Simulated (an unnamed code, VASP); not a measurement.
# Al2O3 (amorphous Al2O3) in two plane-wave programs

Wanted: the spread between two codes on one cell, functional and k mesh. The cell is taken from a series of runs on this material, whose earlier steps may have relaxed, scaled, displaced or heated it; both programs get it as it stands.

Program: the unnamed code. Level of theory: plane waves, with VASP 6.6.1 beside it; PBE. Results are calculated unless marked as measured.

**1. Starting point**

The cell holds 155 atoms: 62 Al and 93 O. Its edges and angles: a = 12.482 Å, b = 12.482 Å, c = 12.482 Å, α = 90.0°, β = 90.0°, γ = 90.0°. As first built, before any earlier steps moved the atoms or strained the cell (in the runner's words): 155 atoms (62 Al, 93 O) placed at random at 2.7 g/cm^3, melted at 5000 K for 10 ps at fixed volume with the Morse and Coulomb pair potential with partial charges (Pedone, Malavasi, Menziani, Cormack and Segre, J. Phys. Chem. B 110, 11780 (2006)). Quenched from 5000 K to 300 K at 20 K/ps and fixed volume, held 5 ps, then minimised at fixed cell.

**2. The unnamed code: single point, PBE**

The unnamed code runs on its default PAW (the set named soft_2) files.

With cell and atoms fixed, the geometry can't cause a difference; cores, projectors, grids and the points listed under the comparison can.

Input file input.yaml:

```yaml
crystal:
  lattice:
    - [12.4819, 0.0, 0.0]
    - [0.0, 12.4819, 0.0]
    - [0.0, 0.0, 12.4819]
  atoms:
    - { symbol: Al, position: [0.30669, 0.67141, 0.01968] }
    - { symbol: Al, position: [0.86345, 0.92857, 0.45912] }
    - { symbol: Al, position: [0.18981, 0.59319, 0.81292] }
    - { symbol: Al, position: [0.43655, 0.87144, 0.52953] }
    - { symbol: Al, position: [0.02913, 0.76076, 0.6926] }
    - { symbol: Al, position: [0.56347, 0.35111, 0.94566] }
    - { symbol: Al, position: [0.94434, 0.85261, 0.90468] }
    - { symbol: Al, position: [0.05765, 0.57047, 0.47701] }
    - { symbol: Al, position: [0.26615, 0.26121, 0.42547] }
    - { symbol: Al, position: [0.82457, 0.21731, 0.2295] }
    - { symbol: Al, position: [0.42873, 0.92094, 0.26886] }
    - { symbol: Al, position: [0.62018, 0.69063, 0.55753] }
    - { symbol: Al, position: [0.19181, 0.05155, 0.17968] }
    - { symbol: Al, position: [0.20817, 0.21895, 0.97682] }
    - { symbol: Al, position: [0.45393, 0.44377, 0.50152] }
    - { symbol: Al, position: [0.07127, 0.30999, 0.56341] }
    - { symbol: Al, position: [0.32226, 0.01003, 0.96869] }
    - { symbol: Al, position: [0.94127, 0.01663, 0.16559] }
    - { symbol: Al, position: [0.19588, 0.86483, 0.53006] }
    - { symbol: Al, position: [0.79574, 0.88213, 0.72369] }
    - { symbol: Al, position: [0.60588, 0.53106, 0.34182] }
    - { symbol: Al, position: [0.59249, 0.73239, 0.77927] }
    - { symbol: Al, position: [0.63615, 0.30761, 0.35177] }
    - { symbol: Al, position: [0.40143, 0.6582, 0.24762] }
    - { symbol: Al, position: [0.73916, 0.9342, 0.03046] }
    - { symbol: Al, position: [0.27901, 0.02286, 0.39339] }
    - { symbol: Al, position: [0.04146, 0.16798, 0.76704] }
    - { symbol: Al, position: [0.46888, 0.20494, 0.47614] }
    - { symbol: Al, position: [0.08983, 0.42347, 0.28892] }
    - { symbol: Al, position: [0.23227, 0.11591, 0.61948] }
[... 119 atom lines left out ...]
    - { symbol: O, position: [0.81712, 0.40729, 0.49408] }
    - { symbol: O, position: [0.6978, 0.38048, 0.91464] }
    - { symbol: O, position: [0.59952, 0.36525, 0.23433] }
    - { symbol: O, position: [0.08033, 0.5064, 0.80143] }
    - { symbol: O, position: [0.73971, 0.59828, 0.57925] }
    - { symbol: O, position: [0.32926, 0.15366, 0.93351] }
kpoints:
  mp_grid: { grid: [1, 1, 1] }
hamiltonian:
  xc: pbe
scf:
  occupations: { method: fixed }
output:
  forces: true
```

On the command line:

```console
> dft run input.yaml --threads 8 --pin off --max-ram 15872MiB --backend cpu --events-out ev --progress --plain --runs-dir out
```

Numbers of over 12 decimals in the logs are rounded to 6 here.

The log of the run:

```text
Engine: dft, aarch64-unknown-linux-gnu
Pseudopotentials: kind: paw
Pseudopotential: Al, paw, valence charge 3, recommended cutoff 420 eV (normal), Al.paw
Pseudopotential: O, paw, valence charge 6, recommended cutoff 420 eV (normal), O.paw
Functional definition: PBE
  parameter kappa = 0.804
  parameter beta = 0.066725
  exchange = pbe_x(kappa = kappa, mu = beta*pi^2/3)
  correlation = pbe_c(beta = beta)
Crystal: 155 atoms, lattice volume = 1944.653 Å³
Basis set: ecut = 420 eV, 38089 PW (Γ), exchange–correlation on 180×180×180 points (8 copies of the dense FFT grid, shifted against one another)
Bands: 527, of which v1, the nominal top of the filled ones, is band 372 counted from 1 (371 counted from 0)
Symmetry: 1 space group operations
Space group: P1 (ITA 1), of the structure as read, at distance tolerance 1.2e-4 Å
k-points: 1
Non-local potential: Al, projectors of the file, l = 0: 2, l = 1: 2, l = 2: 1
Non-local potential: O, projectors of the file, l = 0: 2, l = 1: 2, l = 2: 1
PAW form: soft (Blöchl's): semilocal exchange-correlation on the pseudo side does not see the compensation charge
PAW one-centre angular grid: Al, 110 points (default); XC on 64 Gauss nodes
PAW one-centre angular grid: O, 110 points (default); XC on 64 Gauss nodes
Initial density: superposition of atomic densities (neutral atoms: chi_scale 0, normalization atom), corrected by the library's trained network
Initial wavefunctions: pseudopotential atomic-orbital guess
Functional: x = pbe(κ = 0.804, μ = 0.219515), c = pbe(β = 0.066725)
SCF iter   1: F=—  HF=-86304.303664 eV  |F-HF|=—  |Δ(HF+E_count)|=         —  Δρ=2.39e-3  dr2=2.48e-1  ethr=1.77e-3  ⟨swp⟩=5.0  Hψ=1684  notcnv=0  defer=150
preconditioner: auto → Resta (q_TF=auto, 2.325 Å⁻¹)  ε∞=3.2  [insulator: Δε(μ)=3.079 eV  Ē_g=15.335 eV  n_scr=436 (ndim 8)  ℏωp=23.0 eV  f_vac=0.088  ε∞_Penn≈3.2]
SCF iter   2: F=—  HF=-86304.265691 eV  |F-HF|=—  |Δ(HF+E_count)|=   3.80e-2  Δρ=1.37e-3  dr2=6.28e-2  ethr=3.34e-5  ⟨swp⟩=3.0  Hψ=820  notcnv=0  defer=153
SCF iter   3: F=—  HF=-86304.260376 eV  |F-HF|=—  |Δ(HF+E_count)|=   5.31e-3  Δρ=6.65e-4  dr2=1.81e-2  ethr=8.44e-6  ⟨swp⟩=3.0  Hψ=669  notcnv=0  defer=114
automatic band count: iteration 3 solves 488 bands in place of 527: the levels show a gap, and the empty bands left out lie too high to hold charge; the band table lists the bands solved (type scf.n_extra_bands for more)
SCF iter   4: F=—  HF=-86304.256756 eV  |F-HF|=—  |Δ(HF+E_count)|=   3.62e-3  Δρ=2.24e-4  dr2=1.20e-3  ethr=2.43e-6  ⟨swp⟩=3.0  Hψ=664  notcnv=0  defer=114
SCF iter   5: F=—  HF=-86304.256768 eV  |F-HF|=—  |Δ(HF+E_count)|=   1.19e-5  Δρ=1.59e-4  dr2=4.02e-4  ethr=1.62e-7  ⟨swp⟩=2.0  Hψ=700  notcnv=0  defer=114
SCF iter   6: F=—  HF=-86304.256765 eV  |F-HF|=—  |Δ(HF+E_count)|=   3.14e-6  Δρ=3.78e-5  dr2=3.27e-5  ethr=5.40e-8  ⟨swp⟩=2.0  Hψ=700  notcnv=0  defer=114
SCF iter   7: F=—  HF=-86304.260476 eV  |F-HF|=—  |Δ(HF+E_count)|=   3.71e-3  Δρ=1.44e-5  dr2=4.25e-6  ethr=4.39e-9  ⟨swp⟩=2.0  Hψ=859  notcnv=0  defer=109
SCF iter   8: F=—  HF=-86304.260479 eV  |F-HF|=—  |Δ(HF+E_count)|=   2.66e-6  Δρ=1.15e-5  dr2=2.07e-6  ethr=5.71e-10  ⟨swp⟩=2.0  Hψ=751  notcnv=0  defer=109
SCF iter   9: F=-86304.260478 eV  HF=-86304.260478 eV  |F-HF|=3.66e-8  |Δ(HF+E_count)|=   1.83e-7  Δρ=2.08e-6  dr2=8.14e-8  ethr=1.34e-11  ⟨swp⟩=3.0  Hψ=1722  notcnv=0
SCF 1 converged in 9 iterations: F = -86304.260478 eV  dr2 = 8.14e-8
  greatest PAW one-centre occupation: 0.863 electrons in one spin orbital (limit 2), on the O atom at site 130 (counted from 0), in its partial waves of l = 0
SCF converged after 9 iterations
Free energy (F): -86304.260478 eV
Harris-Foulkes:  -86304.260478 eV  (|F-HF|=3.66e-8)
Internal energy: -86304.260478 eV  (E = F + TS)
E sigma→0 (E₀):  -86304.260478 eV
Fermi energy:    4.220089 eV
--- Per-component energies (eV) ---
  E_band       = -2226.124938
  E_kinetic    = 18115.598444
  E_local      = -46136.432676  (includes V_loc(G=0)·N_el)
  E_nonlocal   = 5071.997352
  E_hartree    = 17508.876981
  E_xc         = -9416.468914
  E_vxc        = -10667.234958  (∫ρ·V_xc dr)
  E_paw        = -43750.364739  (= ΣΔE_a)
  E_vpaw       = -3628.030467  (= ΣTr[D̂ρ^β])
  E_aug_tail   = 0.234767  (compensation charges beyond the density's cutoff)
  E_ewald      = -27697.701693
  E_smearing   = -0.000000  (= −TS)
  E_closure    = -0.000000  (closes the sum)
  Σ components = -86304.260478   (vs F -86304.260478, Δ=0.00e0)
--- Forces (eV/Å), atoms counted from 1 ---
  atom   1  Al     0.23098096     0.32364379    -0.42685279
  atom   2  Al     0.08792270    -0.01498084    -0.24024473
  atom   3  Al     0.19994168    -0.01350459     0.07490309
  atom   4  Al     0.12869864    -0.23748887    -0.10453132
  atom   5  Al     0.04955412     0.24564811     0.14291376
  atom   6  Al     0.24752049     0.03321117    -0.00966344
  atom   7  Al     0.06762914     0.02481953     0.82833666
  atom   8  Al    -0.15647683    -0.42614107    -0.39096133
  atom   9  Al     0.60652951     0.01542153     0.06652564
  atom  10  Al    -0.08789221     0.05125389    -0.31849223
  atom  11  Al    -0.20971895    -0.04983052    -0.04307129
  atom  12  Al     0.17278680    -0.17394510    -0.31654879
  atom  13  Al    -0.47690984     0.75342140     0.11494180
  atom  14  Al    -0.06995429    -0.16150930     0.62770841
  atom  15  Al     0.26772534     0.11775678    -0.01632810
  atom  16  Al    -0.13940407     0.05973085    -0.11558936
  atom  17  Al     0.01735717     0.07778704    -0.80934520
  atom  18  Al     0.31056950    -0.29998610     0.07065736
  atom  19  Al    -0.17842585    -0.07403214    -0.23187324
  atom  20  Al     0.30991162     0.06882777     0.49680689
  atom  21  Al    -0.31357987    -0.52539743    -0.14394120
  atom  22  Al    -0.37782071    -0.07680552     0.59413562
  atom  23  Al    -0.70438925     0.46319819     0.10750286
  atom  24  Al    -0.25169824    -0.34289030    -0.11781435
[...]
atom 148  O     -0.12761387    -0.32932769     0.33332571
  atom 149  O     -0.23782754     0.19840133    -0.35822824
  atom 150  O     -0.16110714     0.01174946    -0.29714268
  atom 151  O      0.23373020     0.48491226     0.19539716
  atom 152  O      0.46117581     0.23852567    -0.59037001
  atom 153  O      0.29986701     0.33794737     0.18349063
  atom 154  O     -0.31963468     0.47361581     0.27818814
  atom 155  O      0.50872717     0.07879735     0.20186700
  max |Σ_I F_I| component: 1.42e-4 eV/Å
```

Wall time 17 s (8 threads of Arm Neoverse V1, shared host); peak memory 2.6 GiB.

Reading the cycles: dr2 is the Hartree energy of the density residual (eV), the measure of convergence; HF is the Harris–Foulkes estimate of the energy, which meets the free energy F at convergence.

**3. VASP: single point, PBE**

The same cell, functional and mesh now go to VASP, with its own data sets.

Lines of VASP's logs that name or quote its potential files are left out.

Input file INCAR:

```
SYSTEM = Al2O3
PREC = Accurate
ENCUT = 520
EDIFF = 1E-06
NELM = 120
ISMEAR = 0
SIGMA = 0.01
LREAL = Auto
ALGO = Normal
GGA = PE
NBANDS = 480
LORBIT = 11
LWAVE = .FALSE.
LCHARG = .FALSE.
ISIF = 2
LASPH = .TRUE.
GGA_COMPAT = .FALSE.
EFERMI = MIDGAP
```

Input file POSCAR:

```
Al2O3
1.0
   12.4819000000      0.0000000000      0.0000000000
    0.0000000000     12.4819000000      0.0000000000
    0.0000000000      0.0000000000     12.4819000000
Al O
62 93
Direct
    0.3066900000      0.6714100000      0.0196800000
    0.8634500000      0.9285700000      0.4591200000
    0.1898100000      0.5931900000      0.8129200000
    0.4365500000      0.8714400000      0.5295300000
    0.0291300000      0.7607600000      0.6926000000
    0.5634700000      0.3511100000      0.9456600000
    0.9443400000      0.8526100000      0.9046800000
    0.0576500000      0.5704700000      0.4770100000
    0.2661500000      0.2612100000      0.4254700000
    0.8245700000      0.2173100000      0.2295000000
    0.4287300000      0.9209400000      0.2688600000
    0.6201800000      0.6906300000      0.5575300000
    0.1918100000      0.0515500000      0.1796800000
    0.2081700000      0.2189500000      0.9768200000
    0.4539300000      0.4437700000      0.5015200000
    0.0712700000      0.3099900000      0.5634100000
    0.3222600000      0.0100300000      0.9686900000
    0.9412700000      0.0166300000      0.1655900000
    0.1958800000      0.8648300000      0.5300600000
    0.7957400000      0.8821300000      0.7236900000
    0.6058800000      0.5310600000      0.3418200000
    0.5924900000      0.7323900000      0.7792700000
    0.6361500000      0.3076100000      0.3517700000
    0.4014300000      0.6582000000      0.2476200000
    0.7391600000      0.9342000000      0.0304600000
    0.2790100000      0.0228600000      0.3933900000
    0.0414600000      0.1679800000      0.7670400000
    0.4688800000      0.2049400000      0.4761400000
    0.0898300000      0.4234700000      0.2889200000
    0.2322700000      0.1159100000      0.6194800000
[... 119 atom lines left out ...]
    0.8171200000      0.4072900000      0.4940800000
    0.6978000000      0.3804800000      0.9146400000
    0.5995200000      0.3652500000      0.2343300000
    0.0803300000      0.5064000000      0.8014300000
    0.7397100000      0.5982800000      0.5792500000
    0.3292600000      0.1536600000      0.9335100000
```

Input file KPOINTS:

```
Automatic mesh
0
Gamma
1 1 1
0 0 0
```

The projector-augmented-wave data sets are Al and O (PBE family, release 64).

On the command line:

```console
> export OMP_NUM_THREADS=3
> mpirun -np 1 vasp_gam
```

The log of the run:

```text
[banner, memory and clock lines left out]
running    1 mpi-ranks, on    1 nodes
[...]
Offloading initialized ...    1 GPUs detected
[...]
LDA part: xc-table for (Slater+PW92), standard interpolation
 POSCAR, INCAR and KPOINTS ok, starting setup
[...]
entering main loop
       N       E                     dE             d eps       ncg     rms          rms(c)
DAV:   1     0.640478416349E+04    0.64048E+04   -0.42768E+05   976   0.150E+03
DAV:   2    -0.697436372071E+03   -0.71022E+04   -0.68638E+04  1184   0.357E+02
DAV:   3    -0.130200568476E+04   -0.60457E+03   -0.60032E+03  1136   0.110E+02
DAV:   4    -0.131400261578E+04   -0.11997E+02   -0.11947E+02  1136   0.170E+01
[...]
DAV:  17    -0.113481273286E+04   -0.14499E-05   -0.82641E-05  1160   0.174E-02    0.100E-02
DAV:  18    -0.113481273311E+04   -0.24994E-06   -0.12402E-05  1128   0.613E-03    0.681E-03
DAV:  19    -0.113481273227E+04    0.84062E-06   -0.20506E-06   816   0.479E-03
   1 F= -.11348127E+04 E0= -.11348127E+04  d E =0.000000E+00
```

OUTCAR, selected parts (step 3):

```text
  Total        8.4345288     24.9634271     23.1995482      6.6246873     -0.5846360     -7.9368231
  in kB        6.9491120     20.5670826     19.1138430      5.4580043     -0.4816749     -6.5390579
  external PRESSURE =      15.5433459 kB  Pullay stress =       0.0000000 kB

  FREE ENERGIE OF THE ION-ELECTRON SYSTEM (eV)
  ---------------------------------------------------
  free  energy   TOTEN  =     -1134.8127322696 eV

  energy  without entropy=    -1134.8127322696  energy(sigma->0) =    -1134.81273227

[... 3 further parts left out ...]
[key lines of the parts left out:]
E-fermi :   4.5813
```

The run ends at a pressure of 1.55 GPa, with forces up to 1.4 eV/Å.

**4. Comparison**

Known differences besides the potentials themselves: fixed occupations in the unnamed code, narrow Gaussian smearing in VASP; the cutoff is 420 eV in the unnamed code and 520 eV in VASP (PREC = Accurate, projectors in real space). Total energies have different zeros and are not compared.

Both answers:

```csv
quantity,unnamed code,VASP,difference
gap on the k mesh (eV),2.898,2.887,+0.011
```

Forces on 10 of the 155 atoms, those with the largest forces and the largest differences (eV/Å; atoms numbered as in POSCAR):

```csv
atom,"unnamed code x, y, z","VASP x, y, z"
Al18,"0.311, -0.300, 0.071","0.286, -0.300, 0.108"
Al25,"0.281, -0.327, 0.444","0.245, -0.309, 0.474"
O80,"-0.122, -0.067, -1.307","-0.107, -0.074, -1.338"
O89,"1.075, 0.003, -0.742","1.095, 0.001, -0.754"
O103,"-0.106, 0.937, -0.287","-0.113, 0.980, -0.281"
O111,"-0.190, -1.042, -0.386","-0.195, -1.060, -0.394"
O120,"-1.219, -0.137, 0.151","-1.241, -0.138, 0.159"
O125,"0.450, 0.413, 1.225","0.457, 0.414, 1.239"
O126,"-0.048, 0.921, 0.694","-0.062, 0.934, 0.704"
O133,"-0.159, -1.014, -0.492","-0.159, -1.022, -0.495"
```

The forces differ by 12 meV/Å r.m.s., which is 3.2 % of the r.m.s. force of 0.382 eV/Å (both taken over all components). A gap on the mesh is an upper bound, since the band edges may lie between its points.

**5. Results**

```yaml
r_m_s_force_difference_single_point_pbe: 3.2 % of the r.m.s. force
```

In words: The r.m.s. force difference is 3.2 % of the r.m.s. force (single point, PBE), beyond the 3 % picked in this series as the mark of a large difference. What causes the difference of the single point, PBE pair stays open here. How closely two codes agree says nothing of how well the functional describes the real material.

[Lines on the potential files, build, host, timing and source positions are cut from VASP's logs without a mark.]

[Logs are printed without paths, hosts, clocks, repeated set-up lines and the standing remarks that a program may print on its own settings, such as how far it seeks lower states.]

[Hosts, paths, dates, database ids (printed as entryN), source tags and the programs' standing remarks are cut or masked in the printed files.]

[VASP runs that did not converge can be left out without a line of their own.]
